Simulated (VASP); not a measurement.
# Relaxed cell of AlP: a test of cutoff and mesh, part 2 of 2

Aim: test the relaxed volume of AlP against cutoff and mesh. The starting structure is a computed structure from the Materials Project. The first relaxation on each setting starts from this cell expanded by 3 % in volume.

VASP 6.6.1.

Results so far: reference 20.47 Å³ an atom; a cutoff of 260 eV 20.42 Å³ an atom; a 4×4×4 mesh 20.57 Å³ an atom.

## (5) Relaxation with a cutoff of 600 eV

Level of this step: PBEsol; plane waves and PAW (P, Al) (VASP).

Against step 2 the input has ENCUT = 600. This run starts from the cell of an earlier relaxation, which isn't shown; the restart sets up the plane waves anew.

The input, INCAR:

```
SYSTEM = AlP
PREC = Accurate
ENCUT = 600
EDIFF = 1E-06
NELM = 100
ISMEAR = 0
SIGMA = 0.03
LREAL = .FALSE.
ALGO = Normal
GGA = PS
NBANDS = 10
LORBIT = 11
LWAVE = .FALSE.
LCHARG = .FALSE.
KPAR = 8
IBRION = 2
NSW = 50
ISIF = 3
EDIFFG = -0.006
```

The input, POSCAR:

```
AlP
1.0
    0.0000000000      2.7357283600      2.7357283600
    2.7357283600      0.0000000000      2.7357283600
    2.7357283600      2.7357283600      0.0000000000
P Al
1 1
Direct
    0.2500000000      0.2500000000      0.2500000000
    0.0000000000      0.0000000000      0.0000000000
```

The input, KPOINTS:

```
Automatic mesh
0
Gamma
8 8 8
0 0 0
```

The projector-augmented-wave data sets are P and Al (PBE family, release 64).

Launch:

```bash
> mpirun -np 8 vasp_std
```

What it wrote:

```text
[... set-up lines as in an earlier step ...]
 entering main loop
       N       E                     dE             d eps       ncg     rms          rms(c)
DAV:   1     0.119436436013E+02    0.11944E+02   -0.35728E+03   580   0.701E+02
DAV:   2    -0.105567520367E+02   -0.22500E+02   -0.21677E+02   794   0.941E+01
DAV:   3    -0.113541261642E+02   -0.79737E+00   -0.79650E+00   712   0.181E+01
DAV:   4    -0.113612492766E+02   -0.71231E-02   -0.71224E-02   698   0.206E+00
[...]
DAV:  10    -0.109955050432E+02   -0.54890E-04   -0.79658E-05   654   0.516E-02    0.847E-03
DAV:  11    -0.109955073684E+02   -0.23252E-05   -0.69923E-06   726   0.146E-02    0.894E-03
DAV:  12    -0.109955076800E+02   -0.31153E-06   -0.94781E-07   372   0.521E-03
   1 F= -.10995508E+02 E0= -.10995508E+02  d E =-.109955E+02
[...]
reached required accuracy - stopping structural energy minimisation
```

It took 5.2 s on 8 MPI ranks of Intel Xeon Platinum 8488C (Sapphire Rapids), shared host; peak memory 1.4 GiB.

OUTCAR, selected parts (step 5):

```text
  Total        0.0000091      0.0000091      0.0000091      0.0000000     -0.0000000     -0.0000000
  in kB        0.0003577      0.0003577      0.0003577      0.0000000     -0.0000000     -0.0000000
  external PRESSURE =       0.0003577 kB  Pullay stress =       0.0000000 kB

 POSITION                                       TOTAL-FORCE (eV/Angst)
 -----------------------------------------------------------------------------------
      1.36786      1.36786      1.36786        -0.000000     -0.000000     -0.000000
      0.00000      0.00000      0.00000         0.000000      0.000000      0.000000
 -----------------------------------------------------------------------------------
    total drift:                               -0.000000     -0.000000     -0.000000

  FREE ENERGIE OF THE ION-ELECTRON SYSTEM (eV)
  ---------------------------------------------------
  free  energy   TOTEN  =       -10.9955076800 eV

  energy  without entropy=      -10.9955076800  energy(sigma->0) =      -10.99550768

[... 2 parts as in an earlier step ...]

[... 2 further parts left out ...]
[key lines of the parts left out:]
E-fermi :   4.6776
```

With a cutoff of 600 eV the cell ends at 20.475 Å³ an atom, +0.01 % from the reference; the bulk modulus is 86.9 GPa against 87.0 GPa.

## (6) Relaxation with a 10×10×10 mesh

Against step 2 the input has a 10×10×10 mesh. This run starts from the cell of an earlier relaxation, which isn't shown; the restart sets up the plane waves anew.

INCAR: that of step 5 with these lines changed.

```diff
@@ -2,3 +2,3 @@
 PREC = Accurate
-ENCUT = 600
+ENCUT = 450
 EDIFF = 1E-06
```

The input, POSCAR:

```
AlP
1.0
    0.0000000000      2.7355509429      2.7355509429
    2.7355509429      0.0000000000      2.7355509429
    2.7355509429      2.7355509429      0.0000000000
P Al
1 1
Direct
    0.2500000000      0.2500000000      0.2500000000
    0.0000000000      0.0000000000      0.0000000000
```

The input, KPOINTS:

```
Automatic mesh
0
Gamma
10 10 10
0 0 0
```

Launch:

```bash
> mpirun -np 8 vasp_std
```

What it wrote:

```text
[... set-up lines as in an earlier step ...]
 entering main loop
       N       E                     dE             d eps       ncg     rms          rms(c)
DAV:   1     0.865841654644E+01    0.86584E+01   -0.28642E+03   956   0.533E+02
DAV:   2    -0.106176578690E+02   -0.19276E+02   -0.18124E+02  1258   0.862E+01
DAV:   3    -0.113548660095E+02   -0.73721E+00   -0.73608E+00  1146   0.166E+01
DAV:   4    -0.113612487489E+02   -0.63827E-02   -0.63822E-02  1164   0.190E+00
[...]
DAV:  10    -0.109959766338E+02   -0.53989E-04   -0.78418E-05  1044   0.509E-02    0.884E-03
DAV:  11    -0.109959791163E+02   -0.24824E-05   -0.69008E-06  1184   0.145E-02    0.906E-03
DAV:  12    -0.109959794298E+02   -0.31353E-06   -0.94294E-07   582   0.515E-03
   1 F= -.10995979E+02 E0= -.10995979E+02  d E =-.109960E+02
[...]
reached required accuracy - stopping structural energy minimisation
```

It took 5 s on 8 MPI ranks; peak memory 1.3 GiB.

OUTCAR, selected parts (step 6):

```text
  Total        0.0005961      0.0005961      0.0005961      0.0000000      0.0000000      0.0000000
  in kB        0.0233256      0.0233256      0.0233256      0.0000000      0.0000000      0.0000000
  external PRESSURE =       0.0233256 kB  Pullay stress =       0.0000000 kB

 POSITION                                       TOTAL-FORCE (eV/Angst)
 -----------------------------------------------------------------------------------
      1.36778      1.36778      1.36778         0.000000      0.000000      0.000000
      0.00000      0.00000      0.00000        -0.000000     -0.000000     -0.000000
 -----------------------------------------------------------------------------------
    total drift:                               -0.000000     -0.000000     -0.000000

  FREE ENERGIE OF THE ION-ELECTRON SYSTEM (eV)
  ---------------------------------------------------
  free  energy   TOTEN  =       -10.9959794298 eV

  energy  without entropy=      -10.9959794298  energy(sigma->0) =      -10.99597943

[... 1 part as in an earlier step ...]

[... 3 further parts left out ...]
[key lines of the parts left out:]
E-fermi :   4.6255
```

With a 10×10×10 mesh the cell ends at 20.471 Å³ an atom, -0.01 % from the reference; the bulk modulus is 87.0 GPa against 87.0 GPa.

## (7) The runs compared

```
               run  volume (Å³/atom)  change (%)  bulk modulus (GPa)  pressure left (GPa)  core minutes
         reference            20.472           -                87.0                  0.0          1.73
a cutoff of 260 eV            20.419       -0.26                87.5                -0.03         0.987
      a 4×4×4 mesh            20.568        0.47                87.0                  0.0           1.2
a cutoff of 600 eV            20.475        0.01                86.9                  0.0          2.05
   a 10×10×10 mesh            20.471       -0.01                87.0                  0.0           2.0
```

Core minutes are wall time times ranks, summed over the relaxations behind a row (those for a bulk modulus apart), on shared hosts.

## (8) Results

```
volume of the reference                          : 20.47 Å³/atom
volume against the reference, a cutoff of 260 eV : -0.26 %
volume against the reference, a 4×4×4 mesh       : +0.47 %
volume against the reference, a cutoff of 600 eV : +0.01 %
volume against the reference, a 10×10×10 mesh    : -0.01 %
```

The volume moves most with a 4×4×4 mesh: +0.47 % against the reference (450 eV, 8×8×8 mesh). On finer settings it changes by +0.01 % with a cutoff of 600 eV and -0.01 % with a 10×10×10 mesh. The relaxations stop with up to 0.03 GPa left, which at the bulk modulus found here is 0.03 % of the volume. A cell that shrinks at the lower cutoff is the usual mark of Pulay stress, the error that a plane-wave basis makes when it is kept while the volume changes. The bulk modulus stays within 2 %. Further runs on this material are not shown.

[Lines on the potential files, build, host, timing and source positions are cut from VASP's logs without a mark.]

[Logs are printed without paths, hosts, clocks, repeated set-up lines and the standing remarks that a program may print on its own settings, such as how far it seeks lower states.]

[Hosts, paths, dates, database ids (printed as entryN), source tags and the programs' standing remarks are cut or masked in the printed files.]
